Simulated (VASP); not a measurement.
# TiTc (Pm-3m) in VASP: notebook

TiTc is run at these levels: r2SCAN; tasks: single point.

Program: VASP 6.6.1. These are calculated values, not measurements. Logs are shortened: lines on timing, memory, paths and dates and some standing lists are left out, and cuts for length are marked.

## (1) The cell of the first run

Symmetry: Pm-3m, No. 221, cubic system. Conventional cell: a = 3.132 Å, b = 3.132 Å, c = 3.132 Å, α = 90.00°, β = 90.00°, γ = 90.00°. Within 3.6 Å of Ti (site symmetry m-3m) lie 8 Tc at 2.71 Å and 6 Ti at 3.13 Å. Tc (site symmetry m-3m) has 8 Ti at 2.71 Å and 6 Tc at 3.13 Å within 3.6 Å.

## (2) Single point, r2SCAN

POSCAR

```
TiTc
1.0
    3.1323005700      0.0000000000      0.0000000000
    0.0000000000      3.1323005700      0.0000000000
    0.0000000000      0.0000000000      3.1323005700
Ti Tc
1 1
Direct
    0.5000000000      0.5000000000      0.5000000000
    0.0000000000      0.0000000000      0.0000000000
```

INCAR.step1

```
  PREC = Accurate
  ENCUT = 620
  ISMEAR = -1
  SIGMA = 0.1
  LREAL = False
  LASPH = True
  NELM = 120
  NBANDS = 20
  GGA = PE
  ALGO = Normal
  EDIFF = 1E-5
  LWAVE = True
  LCHARG = False
  GGA_COMPAT = False
```

INCAR.step2

```
  PREC = Accurate
  ENCUT = 620
  EDIFF = 1E-6
  ISMEAR = -1
  SIGMA = 0.1
  LREAL = False
  LASPH = True
  NELM = 120
  ALGO = Normal
  ISIF = 2
  LWAVE = False
  LCHARG = False
  METAGGA = R2SCAN
  LMIXTAU = True
  NBANDS = 20
  ISTART = 1
  GGA_COMPAT = False
```

KPOINTS

```
regular mesh
0
Gamma
  11 11 11
```

Potentials or basis: VASP PAW PBE potentials, release 64 (Ti_sv, Tc_sv).

Launch:

```
cat potpaw_PBE.64/Ti_sv/POTCAR potpaw_PBE.64/Tc_sv/POTCAR > POTCAR
cp INCAR.step1 INCAR
mpirun -np 1 vasp_std > vasp.out
cp INCAR.step2 INCAR
mpirun -np 1 vasp_std > vasp.out
```

OUTCAR:

```text
PREC = Accurate
   ENCUT = 620
   EDIFF = 1E-6
   ISMEAR = -1
   LREAL = False
   LASPH = True
   NELM = 120
   ISIF = 2
   METAGGA = R2SCAN
   ISTART = 1

 ion  position               nearest neighbor table
   1  0.500  0.500  0.500-   2 2.71   2 2.71   2 2.71   2 2.71   2 2.71   2 2.71   2 2.71   2 2.71

   2  0.000  0.000  0.000-   1 2.71   1 2.71   1 2.71   1 2.71   1 2.71   1 2.71   1 2.71   1 2.71

  LATTYP: Found a simple cubic cell.
 ALAT       =     3.1323005700

  Lattice vectors:

 A1 = (   3.1323005700,   0.0000000000,   0.0000000000)
 A2 = (   0.0000000000,   3.1323005700,   0.0000000000)
 A3 = (   0.0000000000,   0.0000000000,   3.1323005700)

Analysis of symmetry for initial positions (statically):
=====================================================================
 Subroutine PRICEL returns:
 Original cell was already a primitive cell.

 Routine SETGRP: Setting up the symmetry group for a
 simple cubic supercell.

 Subroutine GETGRP returns: Found 48 space group operations
 (whereof 48 operations were pure point group operations)
 out of a pool of 48 trial point group operations.

The static configuration has the point symmetry O_h .

Analysis of symmetry for dynamics (positions and initial velocities):
=====================================================================
 Subroutine PRICEL returns:
 Original cell was already a primitive cell.

 Routine SETGRP: Setting up the symmetry group for a
 simple cubic supercell.

 Subroutine GETGRP returns: Found 48 space group operations
 (whereof 48 operations were pure point group operations)
 out of a pool of 48 trial point group operations.

The dynamic configuration has the point symmetry O_h .

 Subroutine INISYM returns: Found 48 space group operations
 (whereof 48 operations are pure point group operations),
 and found     1 'primitive' translations

----------------------------------------------------------------------------------------

                                     Primitive cell

  volume of cell :      30.7320

  direct lattice vectors                    reciprocal lattice vectors
     3.132300570  0.000000000  0.000000000     0.319254164  0.000000000  0.000000000
     0.000000000  3.132300570  0.000000000     0.000000000  0.319254164  0.000000000
     0.000000000  0.000000000  3.132300570     0.000000000  0.000000000  0.319254164

  length of vectors
     3.132300570  3.132300570  3.132300570     0.319254164  0.319254164  0.319254164

  position of ions in fractional coordinates (direct lattice)
     0.500000000  0.500000000  0.500000000
     0.000000000  0.000000000  0.000000000

  ion indices of the primitive-cell ions
   primitive index   ion index
                 1           1
                 2           2

----------------------------------------------------------------------------------------

 KPOINTS: regular mesh

Automatic generation of k-mesh.
 Grid dimensions read from file:
 generate k-points for:   11   11   11

 Generating k-lattice:

  Cartesian coordinates                     Fractional coordinates (reciprocal lattice)
     0.029023106  0.000000000  0.000000000     0.090909091  0.000000000  0.000000000
     0.000000000  0.029023106  0.000000000     0.000000000  0.090909091  0.000000000
     0.000000000  0.000000000  0.029023106     0.000000000  0.000000000  0.090909091

  Length of vectors
     0.029023106  0.029023106  0.029023106

  Shift w.r.t. Gamma in fractional coordinates (k-lattice)
     0.000000000  0.000000000  0.000000000

 Subroutine IBZKPT returns following result:
 ===========================================

 Found     56 irreducible k-points:

 Following reciprocal coordinates:
            Coordinates               Weight
  0.000000  0.000000  0.000000      1.000000
  0.090909  0.000000  0.000000      6.000000
  0.181818  0.000000  0.000000      6.000000
  0.272727  0.000000  0.000000      6.000000
  0.363636  0.000000  0.000000      6.000000
  0.454545  0.000000  0.000000      6.000000
[... 16 lines left out ...]
  0.181818  0.090909  0.090909     24.000000
  0.272727  0.090909  0.090909     24.000000
 [... further k-points ...]
   k-points           NKPTS =     56   k-points in BZ     NKDIM =     56   number of bands    NBANDS=     20
   number of dos      NEDOS =    301   number of ions     NIONS =      2
   total plane-waves  NPLWV =  21952
   dimension x,y,z NGX =    28 NGY =   28 NGZ =   28
   dimension x,y,z NGXF=    56 NGYF=   56 NGZF=   56
   ions per type =               1   1
   NGX,Y,Z   is equivalent  to a cutoff of  14.86, 14.86, 14.86 a.u.
   NGXF,Y,Z  is equivalent  to a cutoff of  29.72, 29.72, 29.72 a.u.
 SYSTEM =  unknown system
   PREC   = accura    normal or accurate (medium, high low for compatibility)
   ISTART =      1    job   : 0-new  1-cont  2-samecut
   ICHARG =      0    charge: 1-file 2-atom 10-const
   ISPIN  =      1    spin polarized calculation?
   LNONCOLLINEAR =      F non collinear calculations
   LSORBIT =      F    spin-orbit coupling
   LASPH  =      T    aspherical Exc in radial PAW
   ENCUT  =  620.0 eV  45.57 Ry    6.75 a.u.   6.36  6.36  6.36*2*pi/ulx,y,z
   NELM   =    120;   NELMIN=  2; NELMDL=  0     # of ELM steps
   EDIFF  = 0.1E-05   stopping-criterion for ELM
   LREAL  =      F    real-space projection
   EDIFFG = 0.1E-04   stopping-criterion for IOM
   NSW    =      0    number of steps for IOM
   IBRION =     -1    ionic relax: 0-MD 1-quasi-New 2-CG
   NFREE  =      0    steps in history (QN), initial steepest desc. (CG)
   ISIF   =      2    stress and relaxation
   ISYM   =      2    0-nonsym 1-usesym 2-fastsym
   POTIM  = 0.5000    time-step for ionic-motion
   TEBEG  =    0.0;   TEEND  =   0.0 temperature during run
   PSTRESS=    0.0 pullay stress
   NELECT =      27.0000    total number of electrons
   NUPDOWN=      -1.0000    fix difference up-down
   EMIN   =  10.00;   EMAX   =-10.00  energy-range for DOS
   EFERMI =   0.00;   METHOD = LEGACY
   ISMEAR =    -1;   SIGMA  =   0.10  broadening in eV -4-tet -1-fermi 0-gaus
   EFERMI_NEDOS =   21; number of points for ismear=-14 and -15
   IALGO  =     38    algorithm
   IMIX   =      4    mixing-type and parameters
     AMIX     =   0.40;   BMIX     =  1.00
     AMIX_MAG =   1.60;   BMIX_MAG =  1.00
  volume/ion in A,a.u.               =      15.37       103.69
  Fermi-wavevector in a.u.,A,eV,Ry     =   1.567952  2.962999 33.449546  2.458472
  Thomas-Fermi vector in A             =   2.670055
   LORBIT       =      0    0 simple, 1 ext, 2 COOP (PROOUT), +10 PAW based schemes
   METAGGA = R2SCAN    functional components
   LHFCALC =     F    Hartree Fock is set to
   AEXX    =    0.0000 exact exchange contribution
   IVDW    =     0    specifies the selected vdW correction
   LEPSILON=     F    determine dielectric tensor
   LRPA    =     F    only Hartree local field effects (RPA)
 non-spin polarized calculation
  energy-cutoff  :      620.00
  volume of cell :       30.73
 maximum number of plane-waves:      1092
 NGX is ok and might be reduce to    28
   NGX = 13   NGY = 13   NGZ = 13

 number of electron      27.0000000 magnetization

 Free energy of the ion-electron system (eV)
  ---------------------------------------------------
  ext. energy  EPLUGINS =         0.00000000
  ---------------------------------------------------
  free energy    TOTEN  =       -39.97735780 eV

  energy without entropy =      -39.91340267  energy(sigma->0) =      -39.94538024

 E-fermi :  11.1915     XC(G=0): -13.9172

 val. band max:       11.1864905300   @ k =   0.4545   0.2727   0.0909
 cond. band min:      11.2004061699   @ k =   0.0909   0.0909   0.0000
 fundamental gap:      0.0139156399
 Fermi energy:        11.1915296543

 k-point     1 :       0.0000    0.0000    0.0000
  band No.  band energies     occupation
      1     -56.8648      2.00000
      2     -47.4931      2.00000
      3     -28.1122      2.00000
      4     -28.1122      2.00000
      5     -28.1122      2.00000
      6     -22.5901      2.00000
[... 12 lines left out ...]
     19      15.4868      0.00000
     20      21.2783      0.00000

 k-point     2 :       0.0909    0.0000    0.0000
  band No.  band energies     occupation
      1     -56.8635      2.00000
      2     -47.4922      2.00000
      3     -28.1264      2.00000
      4     -28.1094      2.00000
      5     -28.1094      2.00000
      6     -22.6083      2.00000
[... 12 lines left out ...]
     19      15.3895      0.00000
     20      20.6868      0.00000

 k-point     3 :       0.1818    0.0000    0.0000
  band No.  band energies     occupation
      1     -56.8598      2.00000
      2     -47.4897      2.00000
      3     -28.1642      2.00000
      4     -28.1021      2.00000
      5     -28.1021      2.00000
      6     -22.6570      2.00000
[... 12 lines left out ...]
     19      15.1153      0.00000
     20      19.3235      0.00000

 k-point     4 :       0.2727    0.0000    0.0000
  band No.  band energies     occupation
      1     -56.8551      2.00000
      2     -47.4864      2.00000
      3     -28.2132      2.00000
      4     -28.0924      2.00000
      5     -28.0924      2.00000
      6     -22.7202      2.00000
[... 12 lines left out ...]
     19      14.7149      0.00000
     20      17.7891      0.00000

 k-point     5 :       0.3636    0.0000    0.0000
  band No.  band energies     occupation
      1     -56.8507      2.00000
      2     -47.4834      2.00000
      3     -28.2580      2.00000
      4     -28.0834      2.00000
      5     -28.0834      2.00000
      6     -22.7778      2.00000
[... 12 lines left out ...]
     19      14.6086      0.00000
     20      16.4918      0.00000
[... 353 lines left out ...]
      6     -22.7313      2.00000
[... 12 lines left out ...]
     19      15.8424      0.00000
     20      15.9634      0.00000

 k-point    22 :       0.0909    0.0909    0.0909
  band No.  band energies     occupation
      1     -56.8608      2.00000
      2     -47.4902      2.00000
      3     -28.1252      2.00000
      4     -28.1252      2.00000
      5     -28.1147      2.00000
      6     -22.6216      2.00000
[... 12 lines left out ...]
     19      15.1934      0.00000
     20      21.4657      0.00000

 k-point    23 :       0.1818    0.0909    0.0909
  band No.  band energies     occupation
      1     -56.8572      2.00000
      2     -47.4874      2.00000
      3     -28.1627      2.00000
      4     -28.1175      2.00000
      5     -28.1120      2.00000
      6     -22.6594      2.00000
[... 12 lines left out ...]
     19      15.2674      0.00000
     20      20.0864      0.00000

 k-point    24 :       0.2727    0.0909    0.0909
  band No.  band energies     occupation
      1     -56.8525      2.00000
      2     -47.4838      2.00000
      3     -28.2135      2.00000
      4     -28.1072      2.00000
      5     -28.1064      2.00000
      6     -22.7160      2.00000
[... 12 lines left out ...]
     19      15.0562      0.00000
     20      18.4361      0.00000

 [... further k-points ...]

------------------------ aborting loop because EDIFF is reached ----------------------------------------

  FORCE on cell =-STRESS in cart. coord.  units (eV):
  Direction    XX          YY          ZZ          XY          YZ          ZX
  --------------------------------------------------------------------------------------
  -------------------------------------------------------------------------------------
  Total       -1.3868365     -1.3868365     -1.3868365      0.0000000      0.0000000      0.0000000
  in kB      -72.3012078    -72.3012078    -72.3012078      0.0000000      0.0000000      0.0000000
  external PRESSURE =     -72.3012078 kB  Pullay stress =       0.0000000 kB

 VOLUME and BASIS-vectors are now :
 -----------------------------------------------------------------------------
  energy-cutoff  :      620.00
  volume of cell :       30.73
      direct lattice vectors                 reciprocal lattice vectors
     3.132300570  0.000000000  0.000000000     0.319254164  0.000000000  0.000000000
     0.000000000  3.132300570  0.000000000     0.000000000  0.319254164  0.000000000
     0.000000000  0.000000000  3.132300570     0.000000000  0.000000000  0.319254164

 POSITION                                       TOTAL-FORCE (eV/Angst)
 -----------------------------------------------------------------------------------
      1.56615      1.56615      1.56615         0.000000      0.000000      0.000000
      0.00000      0.00000      0.00000         0.000000      0.000000      0.000000
 -----------------------------------------------------------------------------------
    total drift:                                0.000000      0.000000      0.000000

  FREE ENERGIE OF THE ION-ELECTRON SYSTEM (eV)
  ---------------------------------------------------
  free  energy   TOTEN  =       -39.9773577998 eV

  energy  without entropy=      -39.9134026748  energy(sigma->0) =      -39.94538024
```

It took 99 s on 1 thread of Intel Xeon Platinum 8488C (Sapphire Rapids), shared host; peak memory 0.19 GiB.

What came out:

| Quantity | Value |
| --- | --- |
| Free energy | -39.9774 eV |
| Pressure | -7.2 GPa |
| Band gap on the k mesh | zero (an odd number of electrons rules out a gap without spin polarisation) |

Caveat: the cell stands under tension; the PAW data sets were made with another functional, which shifts forces and pressure a little.

## (3) Single point, r2SCAN

This run uses another cell than the first one, of 13.89 Å³/atom.

POSCAR

```
TiTc
1.0
    3.0285048100      0.0000000000      0.0000000000
    0.0000000000      3.0285048100      0.0000000000
    0.0000000000      0.0000000000      3.0285048100
Ti Tc
1 1
Direct
    0.5000000000      0.5000000000      0.5000000000
    0.0000000000      0.0000000000      0.0000000000
```

INCAR.step1

```
SYSTEM = TiTc
ALGO = Normal
EDIFF = 1E-5
ENCUT = 620
GGA = PE
GGA_COMPAT = .False.
ISMEAR = -1
LASPH = .True.
LCHARG = .False.
LREAL = .False.
LWAVE = .True.
NBANDS = 20
NELM = 120
PREC = Accurate
SIGMA = 0.1
```

INCAR.step2

```
SYSTEM = TiTc
ALGO = Normal
EDIFF = 1E-6
ENCUT = 620
GGA_COMPAT = .False.
ISIF = 2
ISMEAR = -1
ISTART = 1
LASPH = .True.
LCHARG = .True.
LELF = .True.
LMIXTAU = .True.
LREAL = .False.
LVHAR = .True.
LWAVE = .False.
METAGGA = R2SCAN
NBANDS = 20
NELM = 120
PREC = Accurate
SIGMA = 0.1
```

KPOINTS

```
k-points
0
Gamma
  11 11 11
  0 0 0
```

Potentials or basis: VASP PAW PBE potentials, release 64 (Ti_sv, Tc_sv).

Launch:

```
cat potpaw_PBE.64/Ti_sv/POTCAR potpaw_PBE.64/Tc_sv/POTCAR > POTCAR
cp INCAR.step1 INCAR
mpirun -np 1 vasp_std > vasp.out
cp INCAR.step2 INCAR
mpirun -np 1 vasp_std > vasp.out
```

It took 2 min on 1 thread of AMD EPYC 9R45 (Zen 5), shared host; peak memory 0.16 GiB.

Results (log left out):

```
Free energy            : -39.9138 eV
Pressure               : 15.6 GPa
Band gap on the k mesh : zero (an odd number of electrons rules out a gap without spin polarisation)
```

Levels at points of the mesh, in eV from the Fermi level:
| k point | band 11 | band 12 | band 13 | band 14 | band 15 | band 16 | band 17 | band 18 |
| --- | --- | --- | --- | --- | --- | --- | --- | --- |
| (0.00, 0.00, 0.00) | -4.63 | -0.34 | -0.34 | -0.34 | 3.00 | 3.00 | 4.81 | 4.81 |

Caveat: the cell stands under pressure; the PAW data sets were made with another functional, which shifts forces and pressure a little.

## (4) Single point, r2SCAN

This run uses another cell than the first one, of 15.66 Å³/atom.

POSCAR

```
TiTc
1.0
    3.1522520700      0.0000000000      0.0000000000
    0.0000000000      3.1522520700      0.0000000000
    0.0000000000      0.0000000000      3.1522520700
Ti Tc
1 1
Direct
    0.5000000000      0.5000000000      0.5000000000
    0.0000000000      0.0000000000      0.0000000000
```

INCAR.step1

```
  PREC = Accurate
  ENCUT = 620
  ISMEAR = -1
  SIGMA = 0.1
  LREAL = False
  LASPH = True
  NELM = 120
  NBANDS = 20
  GGA = PE
  ALGO = Normal
  EDIFF = 1E-5
  LWAVE = True
  LCHARG = False
  GGA_COMPAT = False
```

INCAR.step2

```
  PREC = Accurate
  ENCUT = 620
  EDIFF = 1E-6
  ISMEAR = -1
  SIGMA = 0.1
  LREAL = False
  LASPH = True
  NELM = 120
  ALGO = Normal
  ISIF = 2
  LWAVE = False
  LCHARG = True
  METAGGA = R2SCAN
  LMIXTAU = True
  LELF = True
  LVHAR = True
  NBANDS = 20
  ISTART = 1
  GGA_COMPAT = False
```

KPOINTS

```
regular mesh
0
Gamma
  11 11 11
```

Launch:

```
cat potpaw_PBE.64/Ti_sv/POTCAR potpaw_PBE.64/Tc_sv/POTCAR > POTCAR
cp INCAR.step1 INCAR
mpirun -np 1 vasp_std > vasp.out
cp INCAR.step2 INCAR
mpirun -np 1 vasp_std > vasp.out
```

Wall time 92 s (1 thread of Intel Xeon Platinum 8559C (Emerald Rapids), shared host); peak memory 0.19 GiB.

It converged, with:

```yaml
Free_energy: -39.9452 eV
Pressure: -10.6 GPa
Band_gap_on_the_k_mesh: zero (an odd number of electrons rules out a gap without spin polarisation)
```

Levels at points of the mesh, in eV from the Fermi level:
```tsv
k point	band 11	band 12	band 13	band 14	band 15	band 16	band 17	band 18
(0.00, 0.00, 0.00)	-3.79	-0.19	-0.19	-0.19	2.74	2.74	4.20	4.20
```

Caveat: the cell stands under tension; the PAW data sets were made with another functional, which shifts forces and pressure a little.

## (5) Overview

| cell | gap on the mesh (eV) | pressure (GPa) |
| --- | --- | --- |
| a = 3.132 Å, 2 atoms | none | -7.2 |
| a = 3.029 Å, 2 atoms | none | 15.6 |
| a = 3.152 Å, 2 atoms | none | -10.6 |

Alike in all rows: task single point; level r2SCAN; potentials or basis VASP PAW PBE potentials, release 64 (Ti_sv, Tc_sv); no spin polarisation; k mesh 11 × 11 × 11; cutoff (eV) 620; smearing fermi-dirac 0.1 eV.

Caveats: the PAW data sets were made with another functional, which shifts forces and pressure a little; the cell stands under tension (at least some runs); the cell stands under pressure (at least some runs).

Total energies depend on the potentials used, so only differences within one code and one set of settings carry meaning.

The gap in the log of VASP goes by the Fermi energy; the results here count the filled bands.